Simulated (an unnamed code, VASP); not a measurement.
## Cross-check of ZrO2 between VASP and the unnamed code

Aim: how closely do two programs agree when they are given the same cell, functional and k mesh? The cell is taken from a series of VASP runs on this material, whose earlier steps may have relaxed, scaled or displaced it; both programs get it as it stands.

Method: plane waves, with VASP 6.6.1 beside it; band structure at LDA, spin-orbit coupling and band structure at r2SCAN, spin-orbit coupling, in the unnamed code.

### 1. The starting structure

Symmetry: P4_2/nmc, No. 137, tetragonal system. The conventional cell has a = 3.596 Å, b = 3.596 Å, c = 5.177 Å, α = 90.00°, β = 90.00°, γ = 90.00°. Nearest to Zr lie 8 O at 2.08 to 2.37 Å. O has 4 Zr at 2.08 to 2.37 Å nearest. Farther neighbours and most contacts between anions are not listed.

Structure file:

```
Zr O
1.0
     3.59610    0.00000    0.00000
     0.00000    3.59610    0.00000
     0.00000    0.00000    5.17700
Zr O
2 4
Direct
  0.50000 0.50000 0.50000
  0.00000 0.00000 0.00000
  0.50000 0.00000 0.79700
  0.50000 0.00000 0.29700
  0.00000 0.50000 0.70300
  0.00000 0.50000 0.20300
```

### 2. VASP: band structure, LDA, spin-orbit coupling

The same path points are solved in both programs, so levels can be compared one by one.

Lines of VASP's logs that name or quote its potential files are left out.

Input file INCAR:

```
SYSTEM = ZrO2
PREC = Accurate
ENCUT = 460
EDIFF = 1E-06
NELM = 100
ISMEAR = 0
SIGMA = 0.03
LREAL = .FALSE.
ALGO = Normal
GGA = CA
LNONCOLLINEAR = .TRUE.
MAGMOM = 0 0 0 0 0 0 0 0 0 0 0 0 0 0 0 0 0 0
NBANDS = 60
GGA_COMPAT = .FALSE.
LASPH = .TRUE.
LSORBIT = .TRUE.
LMAXMIX = 4
LORBIT = 11
LWAVE = .FALSE.
LCHARG = .FALSE.
KPAR = 4
```

Input file POSCAR:

```
ZrO2
1.0
    3.5961000000      0.0000000000      0.0000000000
    0.0000000000      3.5961000000      0.0000000000
    0.0000000000      0.0000000000      5.1770000000
Zr O
2 4
Direct
    0.5000000000      0.5000000000      0.5000000000
    0.0000000000      0.0000000000      0.0000000000
    0.5000000000      0.0000000000      0.7970000000
    0.5000000000      0.0000000000      0.2970000000
    0.0000000000      0.5000000000      0.7030000000
    0.0000000000      0.5000000000      0.2030000000
```

Input file KPOINTS:

```
Automatic mesh
0
Gamma
6 6 4
0 0 0
```

Input file KPOINTS_OPT:

```
Line mode
8
Line-mode
Reciprocal
  0.00000000   0.00000000   0.00000000 GAMMA
  0.00000000   0.50000000   0.00000000 X

  0.00000000   0.50000000   0.00000000 X
  0.50000000   0.50000000   0.00000000 M

  0.50000000   0.50000000   0.00000000 M
  0.00000000   0.00000000   0.00000000 GAMMA

  0.00000000   0.00000000   0.00000000 GAMMA
  0.00000000   0.00000000   0.50000000 Z

  0.00000000   0.00000000   0.50000000 Z
  0.00000000   0.50000000   0.50000000 R

  0.00000000   0.50000000   0.50000000 R
  0.50000000   0.50000000   0.50000000 A

  0.50000000   0.50000000   0.50000000 A
  0.00000000   0.00000000   0.50000000 Z

  0.00000000   0.50000000   0.00000000 X
  0.00000000   0.50000000   0.50000000 R

  0.50000000   0.50000000   0.00000000 M
  0.50000000   0.50000000   0.50000000 A
```

The projector-augmented-wave data sets are Zr_sv and O (LDA family, release 64).

On the command line:

```console
$ mpirun -np 4 vasp_ncl
```

Numbers of over 12 decimals in the logs are rounded to 6 here.

Output:

```text
[banner, memory and clock lines left out]
running    4 mpi-ranks, on    1 nodes
 distrk:  each k-point on    1 cores,    4 groups
 distr:  one band on    1 cores,    1 groups

 POSCAR found type information on POSCAR ZrO
 POSCAR found :  2 types and       6 ions
 LDA part: xc-table for (Slater(with rela. corr.)+CA(PZ))
 , standard interpolation
 POSCAR, INCAR and KPOINTS ok, starting setup
 FFT: planning ... GRIDC
 FFT: planning ... GRID_SOFT
 FFT: planning ... GRID
 WAVECAR not read
 entering main loop
       N       E                     dE             d eps       ncg     rms          rms(c)
DAV:   1     0.428150996340E+03    0.42815E+03   -0.25473E+04  3600   0.150E+03
DAV:   2    -0.387366569938E+02   -0.46689E+03   -0.44942E+03  4336   0.438E+02
DAV:   3    -0.726439032195E+02   -0.33907E+02   -0.33717E+02  4876   0.112E+02
DAV:   4    -0.748223290843E+02   -0.21784E+01   -0.21763E+01  5432   0.227E+01
DAV:   5    -0.749033987581E+02   -0.81070E-01   -0.81060E-01  4700   0.361E+00    0.378E+01
DAV:   6    -0.630855710050E+02    0.11818E+02   -0.62725E+01  4596   0.497E+01    0.160E+01
DAV:   7    -0.630192369383E+02    0.66334E-01   -0.47115E+00  4688   0.125E+01    0.900E+00
DAV:   8    -0.629399429543E+02    0.79294E-01   -0.43429E-01  4220   0.429E+00    0.815E-01
DAV:   9    -0.629377168682E+02    0.22261E-02   -0.70518E-02  4468   0.134E+00    0.587E-01
DAV:  10    -0.629369480198E+02    0.76885E-03   -0.72747E-03  4364   0.619E-01    0.293E-01
DAV:  11    -0.629370458747E+02   -0.97855E-04   -0.16563E-03  4752   0.298E-01    0.857E-02
DAV:  12    -0.629370427099E+02    0.31647E-05   -0.59566E-04  4156   0.168E-01    0.665E-02
DAV:  13    -0.629370109093E+02    0.31801E-04   -0.16203E-04  4052   0.814E-02    0.122E-02
DAV:  14    -0.629370114447E+02   -0.53536E-06   -0.74755E-06  4604   0.165E-02
   1 F= -.62937011E+02 E0= -.62937011E+02  d E =-.139596E-18  mag=     0.0000     0.0000    -0.0000
 Start KPOINTS_OPT (optional k-point list driver)
k-point batch [1-30\72]
       N       E                     dE             ncg
DAV:   1     0.310250223466E+04   -0.20322E+05     3600
DAV:   2    -0.100650076486E+05   -0.13168E+05     4072
DAV:   3    -0.112440245225E+05   -0.11790E+04     5328
DAV:   4    -0.113132540326E+05   -0.69230E+02     5184
DAV:   5    -0.113169891233E+05   -0.37351E+01     5044
DAV:   6    -0.113170366391E+05   -0.47516E-01     5128
DAV:   7    -0.113170379479E+05   -0.13088E-02     4968
DAV:   8    -0.113170379785E+05   -0.30608E-04     4328
DAV:   9    -0.113170379794E+05   -0.87605E-06     2876
[...]
k-point batch [61-72\72]
       N       E                     dE             ncg
DAV:   1     0.251277002991E+05   -0.18472E+05     1440
DAV:   2     0.199027946400E+05   -0.52249E+04     1632
DAV:   3     0.194116526171E+05   -0.49114E+03     2116
DAV:   4     0.193849117684E+05   -0.26741E+02     2112
DAV:   5     0.193834443920E+05   -0.14674E+01     2012
DAV:   6     0.193834220169E+05   -0.22375E-01     2100
DAV:   7     0.193834214276E+05   -0.58930E-03     1996
DAV:   8     0.193834214118E+05   -0.15835E-04     1692
DAV:   9     0.193834214114E+05   -0.42129E-06     1148
```

From OUTCAR (step 2):

```text
ion  position               nearest neighbor table
   1  0.500  0.500  0.500-   4 2.08   5 2.08   4 2.08   5 2.08   3 2.37   3 2.37   6 2.37   6 2.37
                             2 3.63   2 3.63   2 3.63   2 3.63   2 3.63   2 3.63   2 3.63   2 3.63
   2  0.000  0.000  0.000-   3 2.08   6 2.08   6 2.08   3 2.08   5 2.37   5 2.37   4 2.37   4 2.37
                             1 3.63   1 3.63   1 3.63   1 3.63   1 3.63   1 3.63   1 3.63   1 3.63
   3  0.500  0.000  0.797-   2 2.08   2 2.08   1 2.37   1 2.37
   4  0.500  0.000  0.297-   1 2.08   1 2.08   2 2.37   2 2.37
   5  0.000  0.500  0.703-   1 2.08   1 2.08   2 2.37   2 2.37
   6  0.000  0.500  0.203-   2 2.08   2 2.08   1 2.37   1 2.37

  LATTYP: Found a simple tetragonal cell.
 ALAT       =     3.5961000000
 C/A-ratio  =     1.4396151386

 Subroutine GETGRP returns: Found 16 space group operations
 (whereof  8 operations were pure point group operations)

The static configuration has the point symmetry D_2d.
 The point group associated with its full space group is D_4h.

 Found     30 irreducible k-points:

   k-points           NKPTS =     30   k-points in BZ     NKDIM =     30   number of bands    NBANDS=     60

   dimension x,y,z NGX =    28 NGY =   28 NGZ =   36
   dimension x,y,z NGXF=    56 NGYF=   56 NGZF=   72

   ENCUT  =  460.0 eV  33.81 Ry    5.81 a.u.   6.29  6.29  9.05*2*pi/ulx,y,z

   NELECT =      48.0000    total number of electrons

 k-points in reciprocal lattice and weights: Automatic mesh
   0.00000000  0.00000000  0.00000000       0.007
   0.16666667  0.00000000  0.00000000       0.028
   0.33333333  0.00000000  0.00000000       0.028
   0.50000000  0.00000000  0.00000000       0.014
   0.16666667  0.16666667  0.00000000       0.028
   0.33333333  0.16666667  0.00000000       0.056
   0.50000000  0.16666667  0.00000000       0.028
   0.33333333  0.33333333  0.00000000       0.028
   0.50000000  0.33333333  0.00000000       0.028
[...]
0.50000000  0.33333333  0.50000000       0.028
   0.50000000  0.50000000  0.50000000       0.007

 average (electrostatic) potential at core
       1 -75.7817       2 -75.7817       3 -68.0225       4 -68.0225       5 -68.0225
       6 -68.0225

 E-fermi :   6.3504

 k-point     1 :       0.0000    0.0000    0.0000
  band No.  band energies     occupation
    ...
     44       6.0294      1.00000
     45       6.0597      1.00000
     46       6.0597      1.00000
     47       6.0785      1.00000
     48       6.0785      1.00000
     49      10.0690      0.00000
     50      10.0690      0.00000
     51      10.5679      0.00000
     52      10.5679      0.00000
     53      11.2062      0.00000
    ...

 k-point     2 :       0.1667    0.0000    0.0000
  band No.  band energies     occupation
    ...
     44       5.5408      1.00000
     45       5.9820      1.00000
     46       5.9820      1.00000
     47       6.1236      1.00000
     48       6.1236      1.00000
     49      10.5259      0.00000
     50      10.5259      0.00000
     51      10.7326      0.00000
     52      10.7326      0.00000
     53      11.0709      0.00000
    ...

 k-point     3 :       0.3333    0.0000    0.0000
  band No.  band energies     occupation
    ...
     44       5.3739      1.00000
     45       5.9340      1.00000
     46       5.9340      1.00000
     47       6.1624      1.00000
     48       6.1624      1.00000
     49      10.6668      0.00000
     50      10.6668      0.00000
     51      10.7282      0.00000
     52      10.7282      0.00000
     53      11.1915      0.00000
    ...

  Total       -3.2144542     -3.2144542     -2.8762946      0.0000000      0.0000000      0.0000000
  in kB      -76.9265283    -76.9265283    -68.8338822      0.0000000      0.0000000      0.0000000
  external PRESSURE =     -74.2289796 kB  Pullay stress =       0.0000000 kB

  energy-cutoff  :      460.00
  volume of cell :       66.95
      direct lattice vectors                 reciprocal lattice vectors
     3.596100000  0.000000000  0.000000000     0.278079030  0.000000000  0.000000000
     0.000000000  3.596100000  0.000000000     0.000000000  0.278079030  0.000000000
     0.000000000  0.000000000  5.177000000     0.000000000  0.000000000  0.193162063

 POSITION                                       TOTAL-FORCE (eV/Angst)
 -----------------------------------------------------------------------------------
      1.79805      1.79805      2.58850         0.000000     -0.000000      0.000000
      0.00000      0.00000      0.00000         0.000000      0.000000      0.000000
      1.79805      0.00000      4.12607         0.000000      0.000000      0.051140
      1.79805      0.00000      1.53757         0.000000      0.000000      0.051140
      0.00000      1.79805      3.63943         0.000000      0.000000     -0.051140
      0.00000      1.79805      1.05093        -0.000000      0.000000     -0.051140
 -----------------------------------------------------------------------------------
    total drift:                                0.000000      0.000000      0.000000

  FREE ENERGIE OF THE ION-ELECTRON SYSTEM (eV)
  ---------------------------------------------------
  free  energy   TOTEN  =       -62.9370114447 eV

  energy  without entropy=      -62.9370114447  energy(sigma->0) =      -62.93701144

 Spin-Orbit-Coupling matrix elements
 Ion:    1  E_soc:     -0.1396314
 Ion:    2  E_soc:     -0.1396314
 Ion:    3  E_soc:     -0.0002843
 Ion:    4  E_soc:     -0.0002843
 Ion:    5  E_soc:     -0.0002843
 Ion:    6  E_soc:     -0.0002843

 total charge
# of ion       s       p       d       tot
------------------------------------------
    1        2.181   6.053   1.396   9.630
    2        2.181   6.053   1.396   9.630
    3        1.561   3.516   0.000   5.077
    4        1.561   3.516   0.000   5.077
    5        1.561   3.516   0.000   5.077
    6        1.561   3.516   0.000   5.077
--------------------------------------------------
tot         10.607  26.170   2.791  39.568

 magnetization (x)
# of ion       s       p       d       tot
------------------------------------------
    1       -0.000   0.000   0.000  -0.000
    2        0.000   0.000   0.000   0.000
    3        0.000   0.000   0.000   0.000
    4        0.000   0.000   0.000   0.000
    5        0.000   0.000   0.000   0.000
    6        0.000   0.000   0.000   0.000
--------------------------------------------------
tot         -0.000   0.000   0.000  -0.000

 magnetization (y)
# of ion       s       p       d       tot
------------------------------------------
    1        0.000   0.000   0.000   0.000
    2        0.000   0.000   0.000   0.000
    3        0.000  -0.000   0.000  -0.000
    4       -0.000  -0.000   0.000  -0.000
    5        0.000  -0.000   0.000  -0.000
    6       -0.000  -0.000   0.000  -0.000
--------------------------------------------------
tot          0.000  -0.000   0.000  -0.000

 magnetization (z)
# of ion       s       p       d       tot
------------------------------------------
    1        0.000   0.000  -0.000  -0.000
    2        0.000   0.000   0.000   0.000
    3       -0.000  -0.000   0.000  -0.000
    4       -0.000  -0.000   0.000  -0.000
    5       -0.000  -0.000   0.000  -0.000
    6       -0.000  -0.000   0.000  -0.000
--------------------------------------------------
tot         -0.000  -0.000  -0.000  -0.000

[... 3 further parts left out ...]
```

The run ends at a pressure of -7.42 GPa, with forces up to 0.051 eV/Å.

[end of part 1 of 3]

[Lines on the potential files, build, host, timing and source positions are cut from VASP's logs without a mark.]

[Logs are printed without paths, hosts, clocks, repeated set-up lines and the standing remarks that a program may print on its own settings, such as how far it seeks lower states.]

[Hosts, paths, dates, database ids (printed as entryN), source tags and the programs' standing remarks are cut or masked in the printed files.]
